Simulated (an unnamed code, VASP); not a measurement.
# P4S3 (Pnma): VASP beside the unnamed code

Wanted: the spread between two codes on one cell, functional and k mesh. Of the first pair: The structure shown is the start of the unnamed-code relaxation below; VASP solves that cell, so the two are compared at the walk's first step.

Method: plane waves, with VASP 6.6.1 beside it; PBEsol, in the unnamed code.

### Step 1. Starting point

The structure is orthorhombic, space group Pnma (No. 62). The conventional cell has a = 11.111 Å, b = 9.933 Å, c = 6.828 Å, α = 90.00°, β = 90.00°, γ = 90.00°. P has 1 S at 2.09 Å and 2 P at 2.23 to 2.24 Å nearest. Nearest to P lie 3 S at 2.10 to 2.11 Å. P has 1 S at 2.09 Å and 2 P at 2.23 Å nearest. Nearest to S lie 2 P at 2.09 to 2.11 Å. Nearest to S lie 2 P at 2.09 to 2.10 Å. Farther neighbours and most contacts between anions are not listed.

### Step 2. The unnamed code: relaxation, PBEsol

The unnamed code runs on its PAW soft_1 files.

The two programs are compared at the cell with which this relaxation starts, whose forces are those of its first step.

Contents of input.yaml:

```yaml
crystal:
  lattice:
    - [11.1108182, 0.0, 0.0]
    - [0.0, 9.9330257, 0.0]
    - [0.0, 0.0, 6.8275694]
  atoms:
    - { symbol: P, position: [0.92240825, 0.86277997, 0.75678157] }
    - { symbol: P, position: [0.57759175, 0.13722003, 0.25678157] }
    - { symbol: P, position: [0.07759175, 0.36277997, 0.24321843] }
    - { symbol: P, position: [0.42240825, 0.63722003, 0.74321843] }
    - { symbol: P, position: [0.69130028, 0.25, 0.84508338] }
    - { symbol: P, position: [0.80869972, 0.75, 0.34508338] }
    - { symbol: P, position: [0.30869972, 0.75, 0.15491662] }
    - { symbol: P, position: [0.19130028, 0.25, 0.65491662] }
    - { symbol: P, position: [0.43724982, 0.25, 0.08975556] }
    - { symbol: P, position: [0.06275018, 0.75, 0.58975556] }
    - { symbol: P, position: [0.56275018, 0.75, 0.91024444] }
    - { symbol: P, position: [0.93724982, 0.25, 0.41024444] }
    - { symbol: P, position: [0.07759175, 0.13722003, 0.24321843] }
    - { symbol: P, position: [0.42240825, 0.86277997, 0.74321843] }
    - { symbol: P, position: [0.57759175, 0.36277997, 0.25678157] }
    - { symbol: P, position: [0.92240825, 0.63722003, 0.75678157] }
    - { symbol: S, position: [0.29411071, 0.91165039, 0.9564055] }
    - { symbol: S, position: [0.20588929, 0.41165039, 0.4564055] }
    - { symbol: S, position: [0.70588929, 0.08834961, 0.0435945] }
    - { symbol: S, position: [0.79411071, 0.91165039, 0.5435945] }
    - { symbol: S, position: [0.20588929, 0.08834961, 0.4564055] }
    - { symbol: S, position: [0.29411071, 0.58834961, 0.9564055] }
    - { symbol: S, position: [0.79411071, 0.58834961, 0.5435945] }
    - { symbol: S, position: [0.70588929, 0.41165039, 0.0435945] }
    - { symbol: S, position: [0.00390416, 0.25, 0.69720065] }
    - { symbol: S, position: [0.49609584, 0.75, 0.19720065] }
    - { symbol: S, position: [0.99609584, 0.75, 0.30279935] }
    - { symbol: S, position: [0.50390416, 0.25, 0.80279935] }
basis:
  ecutwfc: 420
  xc_grid: 2
hamiltonian:
  xc: pbesol
  pseudopotentials: { kind: paw, paw: { folder: soft_1 }, xc_functional: pbe }
kpoints:
  mp_grid: { grid: [3, 3, 4] }
scf:
  occupations: { method: fermi_dirac, width: 0.01 }
  max_iter: 150
output:
  forces: true
  stress: true
relax:
  f_tol: 0.01
  max_steps: 60
  cell: {}
checkpoint:
  write: "../pbesol.run"
  compress: false
  write_wavefunctions: false
  write_every: 100000
```

Launch:

```console
dft run input.yaml --threads 4 --pin off --max-ram 6594MiB --backend cpu --events-out ev --progress --plain --runs-dir out
```

Numbers of over 12 decimals in the logs are rounded to 6 here.

Output:

```text
Engine: dft, aarch64-unknown-linux-gnu
Pseudopotentials: kind: paw
Pseudopotential: P, paw, valence charge 5, recommended cutoff 420 eV (normal), soft_1/P.paw
Pseudopotential: S, paw, valence charge 6, recommended cutoff 420 eV (normal), soft_1/S.paw
Functional definition: PBEsol
  exchange = pbesol_x
  correlation = pbesol_c
Crystal: 28 atoms, lattice volume = 753.518 Å³
Basis set: ecut = 420 eV, 14731 PW (Γ), exchange–correlation on 150×144×96 points (8 copies of the dense FFT grid, shifted against one another)
Bands: 104, of which v1, the nominal top of the filled ones, is band 76 counted from 1 (75 counted from 0)
Symmetry: 8 space group operations
Space group: Pnma (ITA 62), of the structure as read, at distance tolerance 9.1e-5 Å
k-points: 12 of 36
Non-local potential: P, projectors of the file, l = 0: 2, l = 1: 2, l = 2: 1
Non-local potential: S, projectors of the file, l = 0: 2, l = 1: 2, l = 2: 1
PAW form: soft (Blöchl's): semilocal exchange-correlation on the pseudo side does not see the compensation charge
PAW frozen core: P, regenerated for the run's functional, and the local potential with it (the file was generated under x = pbe(κ = 0.804, μ = 0.219515), c = pbe(β = 0.066725))
PAW frozen core: S, regenerated for the run's functional, and the local potential with it (the file was generated under x = pbe(κ = 0.804, μ = 0.219515), c = pbe(β = 0.066725))
PAW one-centre angular grid: P, 110 points (default); XC on 64 Gauss nodes
PAW one-centre angular grid: S, 110 points (default); XC on 64 Gauss nodes
Initial density: superposition of atomic densities (chi_scale 0.1, normalization cell, long waves kept (reshape's long-wave potential 0.04 eV rms))
Initial wavefunctions: pseudopotential atomic-orbital guess
Functional: x = pbesol(κ = 0.804, μ = 0.123457), c = pbesol(β = 0.046)
SCF iter   1: F=—  HF=-22465.594025 eV  |F-HF|=—  |Δ(HF+E_count)|=         —  Δρ=3.35e-2  dr2=1.06e1  ethr=3.10e-3  ⟨swp⟩=9.4  Hψ=7884  notcnv=0  defer=2
preconditioner: auto → Resta (q_TF=auto, 2.089 Å⁻¹)  ε∞=4.0  [insulator: Δε(μ)=2.691 eV  Ē_g=9.557 eV  σ=0.010 eV  W_gap=1.00  n_scr=116 (ndim 8)  ℏωp=16.7 eV  f_vac=0.008  D(μ)=0.00/eV (n_scr^D=0)  ε∞_Penn≈4.0]
SCF iter   2: F=—  HF=-22463.090614 eV  |F-HF|=—  |Δ(HF+E_count)|=    2.50e0  Δρ=1.74e-2  dr2=1.91e0  ethr=3.10e-3  ⟨swp⟩=3.0  Hψ=1946  notcnv=0  defer=288
SCF iter   3: F=—  HF=-22462.604849 eV  |F-HF|=—  |Δ(HF+E_count)|=   4.86e-1  Δρ=3.36e-3  dr2=9.03e-2  ethr=1.26e-3  ⟨swp⟩=2.7  Hψ=1636  notcnv=0  defer=288
SCF iter   4: F=—  HF=-22462.601638 eV  |F-HF|=—  |Δ(HF+E_count)|=   3.21e-3  Δρ=7.53e-4  dr2=7.82e-3  ethr=5.94e-5  ⟨swp⟩=3.2  Hψ=1900  notcnv=0  defer=288
SCF iter   5: F=—  HF=-22462.606064 eV  |F-HF|=—  |Δ(HF+E_count)|=   4.43e-3  Δρ=3.22e-4  dr2=9.93e-4  ethr=5.14e-6  ⟨swp⟩=2.9  Hψ=1835  notcnv=0  defer=288
SCF iter   6: F=—  HF=-22462.607588 eV  |F-HF|=—  |Δ(HF+E_count)|=   1.52e-3  Δρ=7.03e-5  dr2=7.08e-5  ethr=6.53e-7  ⟨swp⟩=2.0  Hψ=1791  notcnv=0  defer=288
SCF iter   7: F=—  HF=-22462.607447 eV  |F-HF|=—  |Δ(HF+E_count)|=   1.41e-4  Δρ=2.43e-5  dr2=6.54e-6  ethr=4.66e-8  ⟨swp⟩=2.3  Hψ=2236  notcnv=0  defer=288
SCF iter   8: F=—  HF=-22462.607458 eV  |F-HF|=—  |Δ(HF+E_count)|=   1.05e-5  Δρ=8.13e-6  dr2=1.08e-6  ethr=4.30e-9  ⟨swp⟩=2.2  Hψ=2033  notcnv=0  defer=288
SCF iter   9: F=-22462.607458 eV  HF=-22462.607458 eV  |F-HF|=3.08e-8  |Δ(HF+E_count)|=   1.84e-7  Δρ=2.10e-6  dr2=6.85e-8  ethr=6.58e-11  ⟨swp⟩=4.3  Hψ=5679  notcnv=0
SCF 1 converged in 9 iterations: F = -22462.607458 eV  dr2 = 6.85e-8
  greatest PAW one-centre occupation: 0.864 electrons in one spin orbital (limit 2), on the S atom at site 23 (counted from 0), in its partial waves of l = 0
relax step   1: F+E_penalty+E_count = -22462.60745778 eV  Δ(F+E_penalty+E_count) = +0.000e0 eV  max|allowed force component| = 2.423e-1 eV/Å  Δτ_max = 0.0000 Å  P = +0.262 GPa  Ω = 753.518 Å³  (9 SCF iters, dr2 threshold 1.00e-7 eV, accepted)
[...]
relax step  15: F+E_penalty+E_count = -22462.75199381 eV  Δ(F+E_penalty+E_count) = -3.883e-4 eV  max|allowed force component| = 5.909e-3 eV/Å  Δτ_max = 0.0092 Å  P = +0.005 GPa  Ω = 684.777 Å³  energy of the carried Pulay correction = +6.024e-3 eV  (6 SCF iters, dr2 threshold 4.16e-8 eV, accepted)
[...]
relax step  16: F+E_penalty+E_count = -22462.74810241 eV  Δ(F+E_penalty+E_count) = +3.891e-3 eV  max|allowed force component| = 6.112e-3 eV/Å  Δτ_max = 0.0000 Å  P = +0.000 GPa  Ω = 684.777 Å³  stress off target by 2.79e-2 GPa  SCF on the basis re-selected at this cell (its energy is not comparable with the rows above)  (5 SCF iters)
basis re-selected at this cell: Δ(F+E_penalty+E_count) = +3.891e-3 eV, ΔP = -0.005 GPa vs the last step (what re-selecting the basis moved, of the pressure what is left beyond the Pulay correction that the steps carried, after the strain that the cell walked since its last selection, with what the two solves' SCF thresholds leave and, on support functions, any second-order correction that the steps lacked; it is no measure of the basis error at this ecutwfc). The dense FFT grid was sized anew with the basis: this SCF ran on 75×72×45 points, the steps before it on 75×72×48, so part of this shift can come from that change (see relax.cell in the input reference). [rest of the remark cut]
SCF converged after 5 iterations
Free energy (F): -22462.748102 eV
Harris-Foulkes:  -22462.748102 eV  (|F-HF|=2.91e-11)
Internal energy: -22462.748102 eV  (E = F + TS)
E sigma→0 (E₀):  -22462.748102 eV
Fermi energy:    4.274484 eV
--- Per-component energies (eV) ---
  E_band       = -356.622580
  E_kinetic    = 2346.977087
  E_local      = -4177.864658  (includes V_loc(G=0)·N_el)
  E_nonlocal   = 942.615808
  E_hartree    = 1359.299166
  E_xc         = -2195.218443
  E_vxc        = -1946.931314  (∫ρ·V_xc dr)
  E_paw        = -15798.189583  (= ΣΔE_a)
  E_vpaw       = -240.017907  (= ΣTr[D̂ρ^β])
  E_aug_tail   = -0.000006  (compensation charges beyond the density's cutoff)
  E_ewald      = -4941.848405
  E_core_change = 1.480931  (= ΣΔE_core)
  E_smearing   = -0.000000  (= −TS)
  E_closure    = 0.000000  (closes the sum)
  Σ components = -22462.748102   (vs F -22462.748102, Δ=0.00e0)
--- Forces (eV/Å), atoms counted from 1 ---
  atom   1  P      0.00244986    -0.00177888    -0.00080657
  atom   2  P     -0.00244986     0.00177888    -0.00080657
  atom   3  P     -0.00244986    -0.00177888     0.00080657
  atom   4  P      0.00244986     0.00177888     0.00080657
  atom   5  P     -0.00301606    -0.00000000    -0.00403829
  atom   6  P      0.00301606     0.00000000    -0.00403829
  atom   7  P      0.00301606     0.00000000     0.00403829
  atom   8  P     -0.00301606    -0.00000000     0.00403829
  atom   9  P      0.00462247     0.00000000     0.00341928
  atom  10  P     -0.00462247    -0.00000000     0.00341928
  atom  11  P     -0.00462247     0.00000000    -0.00341928
  atom  12  P      0.00462247     0.00000000    -0.00341928
  atom  13  P     -0.00244986     0.00177888     0.00080657
  atom  14  P      0.00244986    -0.00177888     0.00080657
  atom  15  P     -0.00244986    -0.00177888    -0.00080657
  atom  16  P      0.00244986     0.00177888    -0.00080657
  atom  17  S      0.00069844     0.00611197    -0.00269382
  atom  18  S     -0.00069844     0.00611197    -0.00269382
  atom  19  S     -0.00069844    -0.00611197     0.00269382
  atom  20  S      0.00069844     0.00611197     0.00269382
  atom  21  S     -0.00069844    -0.00611197    -0.00269382
  atom  22  S      0.00069844    -0.00611197    -0.00269382
  atom  23  S      0.00069844    -0.00611197     0.00269382
  atom  24  S     -0.00069844     0.00611197     0.00269382
  atom  25  S      0.00113965     0.00000000     0.00123515
  atom  26  S     -0.00113965    -0.00000000     0.00123515
  atom  27  S     -0.00113965    -0.00000000    -0.00123515
  atom  28  S      0.00113965     0.00000000    -0.00123515
  max |Σ_I F_I| component: 2.82e-18 eV/Å
--- Stress (GPa, compression-positive) ---
       -0.027872       0.000000       0.000000
        0.000000       0.022419      -0.000000
        0.000000      -0.000000       0.005716
  P = ⅓ Tr σ = 0.0001 GPa (0.001 kbar)
--- Relaxed structure (15 steps of the walk, 13 accepted, 1 SCFs on fresh bases) ---
  F+E_penalty+E_count = -22462.74810241 eV   max|allowed force component| = 6.112e-3 eV/Å   (the final SCF, on the basis selected at the relaxed cell)
  cell:  # Å, volume = 684.7774 Å³
    - [10.805771, 0, 0]
    - [0, 9.900943, 0]
    - [0, 0, 6.400547]
  atoms:
    - { symbol: P, position: [0.935336, 0.863880, 0.765415] }
    - { symbol: P, position: [0.564664, 0.136120, 0.265415] }
    - { symbol: P, position: [0.064664, 0.363880, 0.234585] }
    - { symbol: P, position: [0.435336, 0.636120, 0.734585] }
    - { symbol: P, position: [0.662074, 0.25, 0.810477] }
    - { symbol: P, position: [0.837926, 0.75, 0.310477] }
    - { symbol: P, position: [0.337926, 0.75, 0.189523] }
    - { symbol: P, position: [0.162074, 0.25, 0.689523] }
    - { symbol: P, position: [0.411673, 0.25, 0.106746] }
    - { symbol: P, position: [0.088327, 0.75, 0.606746] }
    - { symbol: P, position: [0.588327, 0.75, 0.893254] }
    - { symbol: P, position: [0.911673, 0.25, 0.393254] }
    - { symbol: P, position: [0.064664, 0.136120, 0.234585] }
    - { symbol: P, position: [0.435336, 0.863880, 0.734585] }
    - { symbol: P, position: [0.564664, 0.363880, 0.265415] }
    - { symbol: P, position: [0.935336, 0.636120, 0.765415] }
    - { symbol: S, position: [0.314307, 0.912811, 0.979746] }
    - { symbol: S, position: [0.185693, 0.412811, 0.479746] }
    - { symbol: S, position: [0.685693, 0.087189, 0.020254] }
    - { symbol: S, position: [0.814307, 0.912811, 0.520254] }
    - { symbol: S, position: [0.185693, 0.087189, 0.479746] }
    - { symbol: S, position: [0.314307, 0.587189, 0.979746] }
    - { symbol: S, position: [0.814307, 0.587189, 0.520254] }
    - { symbol: S, position: [0.685693, 0.412811, 0.020254] }
    - { symbol: S, position: [-0.033160, 0.25, 0.707860] }
    - { symbol: S, position: [0.533160, 0.75, 0.207860] }
    - { symbol: S, position: [1.033160, 0.75, 0.292140] }
    - { symbol: S, position: [0.466840, 0.25, 0.792140] }
```

Wall time 10 min (4 threads of Arm Neoverse N1, shared host); peak memory 2.1 GiB.

[end of part 1 of 3]

[Lines on the potential files, build, host, timing and source positions are cut from VASP's logs without a mark.]

[Logs are printed without paths, hosts, clocks, repeated set-up lines and the standing remarks that a program may print on its own settings, such as how far it seeks lower states.]

[Hosts, paths, dates, database ids (printed as entryN), source tags and the programs' standing remarks are cut or masked in the printed files.]

[VASP runs that did not converge can be left out without a line of their own.]
